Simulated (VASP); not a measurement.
# Li3Zn (Fm-3m) in VASP: notebook

The runs below take Li3Zn through single point, with r2SCAN.

Everything below comes from runs of VASP 6.6.1. Logs are shortened: lines on timing, memory, paths and dates and some standing lists are left out, and cuts for length are marked.

### Step 1. The cell of the first run

Symmetry: Fm-3m, No. 225, cubic system. The conventional cell has a = 6.344 Å, b = 6.344 Å, c = 6.344 Å, α = 90.00°, β = 90.00°, γ = 90.00°. Li (site symmetry -43m) has 10 Li at 2.75 to 3.17 Å and 4 Zn at 2.75 Å within 3.6 Å. Within 3.6 Å of Li (site symmetry m-3m) lie 8 Li at 2.75 Å and 6 Zn at 3.17 Å. Within 3.6 Å of Zn (site symmetry m-3m) lie 14 Li at 2.75 to 3.17 Å.

### Step 2. Single point, r2SCAN

File POSCAR:

```
Li3Zn
1.0
    0.0000000000      3.1718500000      3.1718500000
    3.1718500000      0.0000000000      3.1718500000
    3.1718500000      3.1718500000      0.0000000000
Li Zn
3 1
Direct
    0.2500000000      0.2500000000      0.2500000000
    0.7500000000      0.7500000000      0.7500000000
    0.5000000000      0.5000000000      0.5000000000
    0.0000000000      0.0000000000      0.0000000000
```

File INCAR.step1:

```
PREC = Accurate
ENCUT = 830
ISMEAR = -1
SIGMA = 0.05
LREAL = False
LASPH = True
NELM = 120
NBANDS = 18
GGA = PE
ALGO = Normal
EDIFF = 1E-5
LWAVE = True
LCHARG = False
GGA_COMPAT = False
```

File INCAR.step2:

```
PREC = Accurate
ENCUT = 830
EDIFF = 1E-6
ISMEAR = -1
SIGMA = 0.05
LREAL = False
LASPH = True
NELM = 120
ALGO = Normal
ISIF = 2
LWAVE = False
LCHARG = False
METAGGA = R2SCAN
LMIXTAU = True
NBANDS = 18
ISTART = 1
GGA_COMPAT = False
```

File KPOINTS:

```
Automatic mesh
0
Gamma
  2 2 2
```

Potentials or basis: VASP PAW PBE potentials, release 64 (Li_sv, Zn).

On the command line:

```bash
> cat potpaw_PBE.64/Li_sv/POTCAR potpaw_PBE.64/Zn/POTCAR > POTCAR
> cp INCAR.step1 INCAR
> mpirun -np 1 vasp_std > vasp.out
> cp INCAR.step2 INCAR
> mpirun -np 1 vasp_std > vasp.out
```

OUTCAR:

```text
PREC = Accurate
   ENCUT = 830
   EDIFF = 1E-6
   ISMEAR = -1
   LREAL = False
   LASPH = True
   NELM = 120
   ISIF = 2
   METAGGA = R2SCAN
   ISTART = 1

 ion  position               nearest neighbor table
   1  0.250  0.250  0.250-   4 2.75   4 2.75   4 2.75   4 2.75
   2  0.750  0.750  0.750-   4 2.75   4 2.75   4 2.75   4 2.75
   3  0.500  0.500  0.500-
   4  0.000  0.000  0.000-   2 2.75   2 2.75   2 2.75   1 2.75   2 2.75   1 2.75   1 2.75   1 2.75

  LATTYP: Found a face centered cubic cell.
 ALAT       =     6.3437000000

  Lattice vectors:

 A1 = (   0.0000000000,   3.1718500000,   3.1718500000)
 A2 = (   3.1718500000,   0.0000000000,   3.1718500000)
 A3 = (   3.1718500000,   3.1718500000,   0.0000000000)

Analysis of symmetry for initial positions (statically):
=====================================================================
 Subroutine PRICEL returns:
 Original cell was already a primitive cell.

 Routine SETGRP: Setting up the symmetry group for a
 face centered cubic supercell.

 Subroutine GETGRP returns: Found 48 space group operations
 (whereof 48 operations were pure point group operations)
 out of a pool of 48 trial point group operations.

The static configuration has the point symmetry O_h .

Analysis of symmetry for dynamics (positions and initial velocities):
=====================================================================
 Subroutine PRICEL returns:
 Original cell was already a primitive cell.

 Routine SETGRP: Setting up the symmetry group for a
 face centered cubic supercell.

 Subroutine GETGRP returns: Found 48 space group operations
 (whereof 48 operations were pure point group operations)
 out of a pool of 48 trial point group operations.

The dynamic configuration has the point symmetry O_h .

 Subroutine INISYM returns: Found 48 space group operations
 (whereof 48 operations are pure point group operations),
 and found     1 'primitive' translations

----------------------------------------------------------------------------------------

                                     Primitive cell

  volume of cell :      63.8216

  direct lattice vectors                    reciprocal lattice vectors
     0.000000000  3.171850000  3.171850000    -0.157636710  0.157636710  0.157636710
     3.171850000  0.000000000  3.171850000     0.157636710 -0.157636710  0.157636710
     3.171850000  3.171850000  0.000000000     0.157636710  0.157636710 -0.157636710

  length of vectors
     4.485673288  4.485673288  4.485673288     0.273034792  0.273034792  0.273034792

  position of ions in fractional coordinates (direct lattice)
     0.250000000  0.250000000  0.250000000
     0.750000000  0.750000000  0.750000000
     0.500000000  0.500000000  0.500000000
     0.000000000  0.000000000  0.000000000

  ion indices of the primitive-cell ions
   primitive index   ion index
                 1           1
                 2           2
                 3           3
                 4           4

----------------------------------------------------------------------------------------

 KPOINTS: Automatic mesh

Automatic generation of k-mesh.
 Grid dimensions read from file:
 generate k-points for:    2    2    2

 Generating k-lattice:

  Cartesian coordinates                     Fractional coordinates (reciprocal lattice)
    -0.078818355  0.078818355  0.078818355     0.500000000  0.000000000  0.000000000
     0.078818355 -0.078818355  0.078818355     0.000000000  0.500000000  0.000000000
     0.078818355  0.078818355 -0.078818355     0.000000000  0.000000000  0.500000000

  Length of vectors
     0.136517396  0.136517396  0.136517396

  Shift w.r.t. Gamma in fractional coordinates (k-lattice)
     0.000000000  0.000000000  0.000000000

 Subroutine IBZKPT returns following result:
 ===========================================

 Found      3 irreducible k-points:

 Following reciprocal coordinates:
            Coordinates               Weight
  0.000000  0.000000  0.000000      1.000000
  0.500000  0.000000  0.000000      4.000000
  0.500000  0.500000  0.000000      3.000000
   k-points           NKPTS =      3   k-points in BZ     NKDIM =      3   number of bands    NBANDS=     18
   number of dos      NEDOS =    301   number of ions     NIONS =      4
   total plane-waves  NPLWV =  74088
   dimension x,y,z NGX =    42 NGY =   42 NGZ =   42
   dimension x,y,z NGXF=    84 NGYF=   84 NGZF=   84
   ions per type =               3   1
   NGX,Y,Z   is equivalent  to a cutoff of  15.57, 15.57, 15.57 a.u.
   NGXF,Y,Z  is equivalent  to a cutoff of  31.13, 31.13, 31.13 a.u.
 SYSTEM =  unknown system
   PREC   = accura    normal or accurate (medium, high low for compatibility)
   ISTART =      1    job   : 0-new  1-cont  2-samecut
   ICHARG =      0    charge: 1-file 2-atom 10-const
   ISPIN  =      1    spin polarized calculation?
   LNONCOLLINEAR =      F non collinear calculations
   LSORBIT =      F    spin-orbit coupling
   LASPH  =      T    aspherical Exc in radial PAW
   ENCUT  =  830.0 eV  61.00 Ry    7.81 a.u.  10.54 10.54 10.54*2*pi/ulx,y,z
   NELM   =    120;   NELMIN=  2; NELMDL=  0     # of ELM steps
   EDIFF  = 0.1E-05   stopping-criterion for ELM
   LREAL  =      F    real-space projection
   EDIFFG = 0.1E-04   stopping-criterion for IOM
   NSW    =      0    number of steps for IOM
   IBRION =     -1    ionic relax: 0-MD 1-quasi-New 2-CG
   NFREE  =      0    steps in history (QN), initial steepest desc. (CG)
   ISIF   =      2    stress and relaxation
   ISYM   =      2    0-nonsym 1-usesym 2-fastsym
   POTIM  = 0.5000    time-step for ionic-motion
   TEBEG  =    0.0;   TEEND  =   0.0 temperature during run
   PSTRESS=    0.0 pullay stress
   NELECT =      21.0000    total number of electrons
   NUPDOWN=      -1.0000    fix difference up-down
   EMIN   =  10.00;   EMAX   =-10.00  energy-range for DOS
   EFERMI =   0.00;   METHOD = LEGACY
   ISMEAR =    -1;   SIGMA  =   0.05  broadening in eV -4-tet -1-fermi 0-gaus
   EFERMI_NEDOS =   21; number of points for ismear=-14 and -15
   IALGO  =     38    algorithm
   IMIX   =      4    mixing-type and parameters
     AMIX     =   0.40;   BMIX     =  1.00
     AMIX_MAG =   1.60;   BMIX_MAG =  1.00
  volume/ion in A,a.u.               =      15.96       107.67
  Fermi-wavevector in a.u.,A,eV,Ry     =   1.130209  2.135785 17.379695  1.277372
  Thomas-Fermi vector in A             =   2.266904
   LORBIT       =      0    0 simple, 1 ext, 2 COOP (PROOUT), +10 PAW based schemes
   METAGGA = R2SCAN    functional components
   LHFCALC =     F    Hartree Fock is set to
   AEXX    =    0.0000 exact exchange contribution
   IVDW    =     0    specifies the selected vdW correction
   LEPSILON=     F    determine dielectric tensor
   LRPA    =     F    only Hartree local field effects (RPA)
 non-spin polarized calculation
  energy-cutoff  :      830.00
  volume of cell :       63.82
 maximum number of plane-waves:      3490
   NGX = 21   NGY = 21   NGZ = 21

 number of electron      21.0000002 magnetization

 Free energy of the ion-electron system (eV)
  ---------------------------------------------------
  ext. energy  EPLUGINS =         0.00000000
  ---------------------------------------------------
  free energy    TOTEN  =       -17.21085417 eV

  energy without entropy =      -17.17706208  energy(sigma->0) =      -17.19395812

 E-fermi :   1.2142     XC(G=0):  -9.2162

 val. band max:        1.1337559670   @ k =   0.5000   0.5000   0.0000
 cond. band min:       3.7575769333   @ k =   0.5000   0.0000   0.0000
 fundamental gap:      2.6238209663
 Fermi energy:         1.2142275929

 k-point     1 :       0.0000    0.0000    0.0000
  band No.  band energies     occupation
      1     -46.5765      2.00000
      2     -46.0036      2.00000
      3     -45.9910      2.00000
      4      -5.8893      2.00000
      5      -5.8893      2.00000
      6      -5.8893      2.00000
[... 10 lines left out ...]
     17       8.2894      0.00000
     18       8.3471      0.00000

 k-point     2 :       0.5000    0.0000    0.0000
  band No.  band energies     occupation
      1     -46.5754      2.00000
      2     -45.9979      2.00000
      3     -45.9975      2.00000
      4      -5.8787      2.00000
      5      -5.8783      2.00000
      6      -5.8783      2.00000
[... 10 lines left out ...]
     17      12.1865      0.00000
     18      12.1865      0.00000

 k-point     3 :       0.5000    0.5000    0.0000
  band No.  band energies     occupation
      1     -46.5750      2.00000
      2     -46.0002      2.00000
      3     -45.9955      2.00000
      4      -5.8922      2.00000
      5      -5.8890      2.00000
      6      -5.8234      2.00000
[... 10 lines left out ...]
     17      12.5655      0.00000
     18      12.5656      0.00000

------------------------ aborting loop because EDIFF is reached ----------------------------------------

  FORCE on cell =-STRESS in cart. coord.  units (eV):
  Direction    XX          YY          ZZ          XY          YZ          ZX
  --------------------------------------------------------------------------------------
  -------------------------------------------------------------------------------------
  Total       -0.7372088     -0.7372088     -0.7372088     -0.0000000      0.0000000     -0.0000000
  in kB      -18.5068786    -18.5068786    -18.5068786     -0.0000000      0.0000000     -0.0000000
  external PRESSURE =     -18.5068786 kB  Pullay stress =       0.0000000 kB

 VOLUME and BASIS-vectors are now :
 -----------------------------------------------------------------------------
  energy-cutoff  :      830.00
  volume of cell :       63.82
      direct lattice vectors                 reciprocal lattice vectors
     0.000000000  3.171850000  3.171850000    -0.157636710  0.157636710  0.157636710
     3.171850000  0.000000000  3.171850000     0.157636710 -0.157636710  0.157636710
     3.171850000  3.171850000  0.000000000     0.157636710  0.157636710 -0.157636710

 POSITION                                       TOTAL-FORCE (eV/Angst)
 -----------------------------------------------------------------------------------
      1.58593      1.58593      1.58593         0.000000      0.000000      0.000000
      4.75778      4.75778      4.75778        -0.000000     -0.000000     -0.000000
      3.17185      3.17185      3.17185        -0.000000      0.000000     -0.000000
      0.00000      0.00000      0.00000        -0.000000      0.000000     -0.000000
 -----------------------------------------------------------------------------------
    total drift:                               -0.000000      0.000000      0.000000

  FREE ENERGIE OF THE ION-ELECTRON SYSTEM (eV)
  ---------------------------------------------------
  free  energy   TOTEN  =       -17.2108541694 eV

  energy  without entropy=      -17.1770620788  energy(sigma->0) =      -17.19395812
```

Wall time 46 s (1 thread of Intel Xeon Platinum 8488C (Sapphire Rapids), shared host); peak memory 0.28 GiB.

What came out:

- Free energy: -17.2109 eV
- Pressure: -1.9 GPa
- Band gap on the k mesh: zero (an odd number of electrons rules out a gap without spin polarisation)

Caveat: the k points lie up to 0.86 Å⁻¹ apart, too coarse for converged energies and pressures of a metal; the PAW data sets were made with another functional, which shifts forces and pressure a little.

(Continued in part 2 of 2.)
